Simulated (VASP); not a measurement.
# KPt (P-6m2) in VASP: relaxation of cell and atoms with PBEsol

Aim: the relaxation of cell and atoms of KPt with PBEsol.

Program: VASP 6.6.1. These are calculated values, not measurements. Logs are shortened: lines on timing, memory, paths and dates and some standing lists are left out, and cuts for length are marked.

### Step 1. The cell of the first run

It takes space group P-6m2 (No. 187, hexagonal). The conventional cell has a = 3.001 Å, b = 3.001 Å, c = 5.346 Å, α = 90.00°, β = 90.00°, γ = 120.00°. K (site symmetry -6m2) has 6 K at 3.00 Å and 6 Pt at 3.19 Å within 4.0 Å. Pt (site symmetry -6m2) has 6 Pt at 3.00 Å and 6 K at 3.19 Å within 4.0 Å.

### Step 2. Relaxation of cell and atoms, PBEsol

Contents of INCAR:

```
PREC = Accurate ; ENCUT = 500
EDIFF = 1E-7 ; ISMEAR = 0
SIGMA = 0.05 ; LREAL = False
LASPH = True ; NELM = 120
ALGO = Normal ; ISIF = 3
LWAVE = False ; LCHARG = False
GGA = PS ; IBRION = 2
NSW = 50 ; EDIFFG = -0.01
GGA_COMPAT = False ; NELMIN = 4
```

Contents of KPOINTS:

```
regular mesh
0
Gamma
  9 9 5
```

Contents of POSCAR:

```
KPt
1.0
    3.0008470000      0.0000000000      0.0000000000
   -1.5004235000      2.5988097349      0.0000000000
    0.0000000000      0.0000000000      5.3455780000
K Pt
1 1
Direct
    0.0000000000      0.0000000000      0.5000000000
    0.6666666667      0.3333333333      0.0000000000
```

Potentials or basis: VASP PAW PBE potentials, release 64 (K_sv, Pt).

Launch:

```bash
$ cat potpaw_PBE.64/K_sv/POTCAR potpaw_PBE.64/Pt/POTCAR > POTCAR
$ mpirun -np 1 vasp_std > vasp.out
```

OUTCAR:

```text
PREC = Accurate
   ENCUT = 500
   EDIFF = 1E-7
   ISMEAR = 0
   LREAL = False
   LASPH = True
   NELM = 120
   ISIF = 3
   GGA = PS
   IBRION = 2
   NSW = 50
   EDIFFG = -0.01
   NELMIN = 4

 ion  position               nearest neighbor table
   1  0.000  0.000  0.500-   2 3.19   2 3.19   2 3.19   2 3.19   2 3.19   2 3.19
   2  0.667  0.333  0.000-   1 3.19   1 3.19   1 3.19   1 3.19   1 3.19   1 3.19

  LATTYP: Found a hexagonal cell.
 ALAT       =     3.0008470000
 C/A-ratio  =     1.7813563970

  Lattice vectors:

 A1 = (   3.0008470000,   0.0000000000,   0.0000000000)
 A2 = (  -1.5004235000,   2.5988097349,   0.0000000000)
 A3 = (   0.0000000000,   0.0000000000,   5.3455780000)

Analysis of symmetry for initial positions (statically):
=====================================================================
 Subroutine PRICEL returns:
 Original cell was already a primitive cell.

 Routine SETGRP: Setting up the symmetry group for a
 hexagonal supercell.

 Subroutine GETGRP returns: Found 12 space group operations
 (whereof 12 operations were pure point group operations)
 out of a pool of 24 trial point group operations.

The static configuration has the point symmetry D_3h.

Analysis of symmetry for dynamics (positions and initial velocities):
=====================================================================
 Subroutine PRICEL returns:
 Original cell was already a primitive cell.

 Routine SETGRP: Setting up the symmetry group for a
 hexagonal supercell.

 Subroutine GETGRP returns: Found 12 space group operations
 (whereof 12 operations were pure point group operations)
 out of a pool of 24 trial point group operations.

The dynamic configuration has the point symmetry D_3h.

 Subroutine INISYM returns: Found 12 space group operations
 (whereof 12 operations are pure point group operations),
 and found     1 'primitive' translations

----------------------------------------------------------------------------------------

                                     Primitive cell

  volume of cell :      41.6882

  direct lattice vectors                    reciprocal lattice vectors
     3.000847000  0.000000000  0.000000000     0.333239249  0.192395770  0.000000000
    -1.500423500  2.598809735  0.000000000     0.000000000  0.384791540  0.000000000
     0.000000000  0.000000000  5.345578000     0.000000000  0.000000000  0.187070509

  length of vectors
     3.000847000  3.000847000  5.345578000     0.384791540  0.384791540  0.187070509

  position of ions in fractional coordinates (direct lattice)
     0.000000000  0.000000000  0.500000000
     0.666666667  0.333333333  0.000000000

  ion indices of the primitive-cell ions
   primitive index   ion index
                 1           1
                 2           2

----------------------------------------------------------------------------------------

 KPOINTS: regular mesh

Automatic generation of k-mesh.
 Grid dimensions read from file:
 generate k-points for:    9    9    5

 Generating k-lattice:

  Cartesian coordinates                     Fractional coordinates (reciprocal lattice)
     0.037026583  0.021377308  0.000000000     0.111111111  0.000000000  0.000000000
     0.000000000  0.042754616  0.000000000     0.000000000  0.111111111  0.000000000
     0.000000000  0.000000000  0.037414102     0.000000000  0.000000000  0.200000000

  Length of vectors
     0.042754616  0.042754616  0.037414102

  Shift w.r.t. Gamma in fractional coordinates (k-lattice)
     0.000000000  0.000000000  0.000000000

 Subroutine IBZKPT returns following result:
 ===========================================

 Found     36 irreducible k-points:

 Following reciprocal coordinates:
            Coordinates               Weight
  0.000000  0.000000  0.000000      1.000000
  0.111111 -0.000000  0.000000      6.000000
  0.222222 -0.000000  0.000000      6.000000
  0.333333  0.000000  0.000000      6.000000
  0.444444 -0.000000  0.000000      6.000000
  0.111111  0.111111  0.000000      6.000000
[... 16 lines left out ...]
  0.333333  0.222222  0.200000     24.000000
  0.333333  0.333333  0.200000      4.000000
 [... further k-points ...]
   k-points           NKPTS =     36   k-points in BZ     NKDIM =     36   number of bands    NBANDS=     13
   number of dos      NEDOS =    301   number of ions     NIONS =      2
   total plane-waves  NPLWV =  23040
   dimension x,y,z NGX =    24 NGY =   24 NGZ =   40
   dimension x,y,z NGXF=    48 NGYF=   48 NGZF=   80
   ions per type =               1   1
   NGX,Y,Z   is equivalent  to a cutoff of  13.30, 13.30, 12.44 a.u.
   NGXF,Y,Z  is equivalent  to a cutoff of  26.59, 26.59, 24.88 a.u.
 SYSTEM =  unknown system
   PREC   = accura    normal or accurate (medium, high low for compatibility)
   ISTART =      0    job   : 0-new  1-cont  2-samecut
   ICHARG =      2    charge: 1-file 2-atom 10-const
   ISPIN  =      1    spin polarized calculation?
   LNONCOLLINEAR =      F non collinear calculations
   LSORBIT =      F    spin-orbit coupling
   LASPH  =      T    aspherical Exc in radial PAW
   ENCUT  =  500.0 eV  36.75 Ry    6.06 a.u.   5.47  5.47  9.75*2*pi/ulx,y,z
   NELM   =    120;   NELMIN=  4; NELMDL= -5     # of ELM steps
   EDIFF  = 0.1E-06   stopping-criterion for ELM
   LREAL  =      F    real-space projection
   EDIFFG = -.1E-01   stopping-criterion for IOM
   NSW    =     50    number of steps for IOM
   IBRION =      2    ionic relax: 0-MD 1-quasi-New 2-CG
   NFREE  =      1    steps in history (QN), initial steepest desc. (CG)
   ISIF   =      3    stress and relaxation
   ISYM   =      2    0-nonsym 1-usesym 2-fastsym
   POTIM  = 0.5000    time-step for ionic-motion
   TEBEG  =    0.0;   TEEND  =   0.0 temperature during run
   PSTRESS=    0.0 pullay stress
   NELECT =      19.0000    total number of electrons
   NUPDOWN=      -1.0000    fix difference up-down
   EMIN   =  10.00;   EMAX   =-10.00  energy-range for DOS
   EFERMI =   0.00;   METHOD = LEGACY
   ISMEAR =     0;   SIGMA  =   0.05  broadening in eV -4-tet -1-fermi 0-gaus
   EFERMI_NEDOS =   21; number of points for ismear=-14 and -15
   IALGO  =     38    algorithm
   IMIX   =      4    mixing-type and parameters
     AMIX     =   0.40;   BMIX     =  1.00
     AMIX_MAG =   1.60;   BMIX_MAG =  1.00
  volume/ion in A,a.u.               =      20.84       140.66
  Fermi-wavevector in a.u.,A,eV,Ry     =   1.259858  2.380787 21.595751  1.587243
  Thomas-Fermi vector in A             =   2.393397
   LORBIT       =      0    0 simple, 1 ext, 2 COOP (PROOUT), +10 PAW based schemes
   GGA     = PS    functional components
   LHFCALC =     F    Hartree Fock is set to
   AEXX    =    0.0000 exact exchange contribution
   IVDW    =     0    specifies the selected vdW correction
   LEPSILON=     F    determine dielectric tensor
   LRPA    =     F    only Hartree local field effects (RPA)
 conjugate gradient relaxation of ions
 non-spin polarized calculation
 Gauss-broadening in eV      SIGMA  =   0.05
  energy-cutoff  :      500.00
  volume of cell :       41.69
 maximum number of plane-waves:      1087
 NGX is ok and might be reduce to    24
   NGX = 11   NGY = 11   NGZ = 19

--------------------------------------- Ionic step        1  -------------------------------------------

 number of electron      19.0000002 magnetization

 Free energy of the ion-electron system (eV)
  ---------------------------------------------------
  ext. energy  EPLUGINS =         0.00000000
  ---------------------------------------------------
  free energy    TOTEN  =        -7.45945131 eV

  energy without entropy =       -7.45661230  energy(sigma->0) =       -7.45803180

------------------------ aborting loop because EDIFF is reached ----------------------------------------

  FORCE on cell =-STRESS in cart. coord.  units (eV):
  Direction    XX          YY          ZZ          XY          YZ          ZX
  --------------------------------------------------------------------------------------
  -------------------------------------------------------------------------------------
  Total       -1.2003509     -1.2003509     -0.6051871      0.0000000      0.0000000      0.0000000
  in kB      -46.1323718    -46.1323718    -23.2587955      0.0000000      0.0000000      0.0000000
  external PRESSURE =     -38.5078464 kB  Pullay stress =       0.0000000 kB
[... 165 lines left out ...]
  energy  without entropy=       -7.4999907155  energy(sigma->0) =       -7.50103432

--------------------------------------- Ionic step        6  -------------------------------------------

 number of electron      19.0000001 magnetization

 Free energy of the ion-electron system (eV)
  ---------------------------------------------------
  ext. energy  EPLUGINS =         0.00000000
  ---------------------------------------------------
  free energy    TOTEN  =        -7.50210609 eV

  energy without entropy =       -7.50001889  energy(sigma->0) =       -7.50106249

 E-fermi :   6.0458     XC(G=0): -11.1508

 val. band max:        6.0454856454   @ k =   0.4444  -0.0000   0.0000
 cond. band min:       6.2130419113   @ k =   0.4444  -0.0000   0.4000
 fundamental gap:      0.1675562660
 Fermi energy:         6.0457926715

 k-point     1 :       0.0000    0.0000    0.0000
  band No.  band energies     occupation
      1     -26.4123      2.00000
      2      -9.7253      2.00000
      3      -8.5001      2.00000
      4      -8.5001      2.00000
      5      -0.9987      2.00000
      6       2.3760      2.00000
      7       3.3519      2.00000
      8       3.3519      2.00000
      9       4.9918      2.00000
     10       4.9918      2.00000
     11       7.4979      0.00000
     12       7.8417      0.00000
     13      11.6612      0.00000
[... 353 lines left out ...]
 k-point    24 :       0.3333    0.3333    0.2000
  band No.  band energies     occupation
      1     -25.6825      2.00000
      2     -10.4776      2.00000
      3     -10.4476      2.00000
      4      -9.0160      2.00000
      5       2.8537      2.00000
      6       2.9895      2.00000
      7       3.1001      2.00000
      8       3.2889      2.00000
      9       3.7036      2.00000
     10       8.5800      0.00000
     11       9.4802      0.00000
     12       9.6442      0.00000
     13      10.8212      0.00000

 [... further k-points ...]

------------------------ aborting loop because EDIFF is reached ----------------------------------------

  FORCE on cell =-STRESS in cart. coord.  units (eV):
  Direction    XX          YY          ZZ          XY          YZ          ZX
  --------------------------------------------------------------------------------------
  -------------------------------------------------------------------------------------
  Total       -0.0139720     -0.0139720     -0.0111952      0.0000000      0.0000000      0.0000000
  in kB       -0.5735093     -0.5735093     -0.4595309      0.0000000      0.0000000      0.0000000
  external PRESSURE =      -0.5355165 kB  Pullay stress =       0.0000000 kB
[... 17 lines left out ...]
  FREE ENERGIE OF THE ION-ELECTRON SYSTEM (eV)
  ---------------------------------------------------
  free  energy   TOTEN  =        -7.5021060941 eV

  energy  without entropy=       -7.5000188923  energy(sigma->0) =       -7.50106249

 reached required accuracy - stopping structural energy minimisation
```

Run time: 1.7 min. Hardware: 1 thread of Intel Xeon 8481C, shared host; peak memory 0.18 GiB.

Results:

* Free energy: -7.5021 eV
* Relaxed volume: 19.52 Å³/atom
* Relaxed cell: a = 2.911 Å, b = 2.911 Å, c = 5.319 Å, α = 90.00°, β = 90.00°, γ = 120.00°
* Space group after relaxing (to 0.1 Å): P-6m2 (No. 187)
* Energy gained by relaxing: 21.3 meV/atom
* Ionic steps: 6
* Pressure after relaxing: -0.1 GPa
* Band gap on the k mesh: zero (an odd number of electrons rules out a gap without spin polarisation)

Step by step:
```tsv
step	energy change (eV)	largest force (eV/Å)	pressure (GPa)	volume (Å³)
1	0.0000	0.0000	-3.85	41.69
2	-0.0405	0.0000	0.61	38.74
3	-0.0407	0.0000	0.27	38.90
4	-0.0426	0.0000	0.14	38.94
5	-0.0426	0.0000	0.15	38.93
6	-0.0427	0.0000	-0.05	39.03
```

Final structure:
```
K Pt
1.0
     2.91100    0.00000    0.00000
    -1.45550    2.52100    0.00000
     0.00000    0.00000    5.31880
K Pt
1 1
Direct
  0.00000 0.00000 0.50000
  0.66667 0.33333 0.00000
```

Levels at points of the mesh, in eV from the Fermi level:
```
           k point  band 7  band 8  band 9  band 10  band 11  band 12  band 13
(0.00, 0.00, 0.00)   -2.69   -2.69   -1.05    -1.05     1.45     1.80     5.62
```

Caveat: the PAW data sets were made with another functional, which shifts forces and pressure a little; spin-orbit coupling is left out, which moves the levels of the heavy elements.

The gap in the log of VASP goes by the Fermi energy; the results here count the filled bands.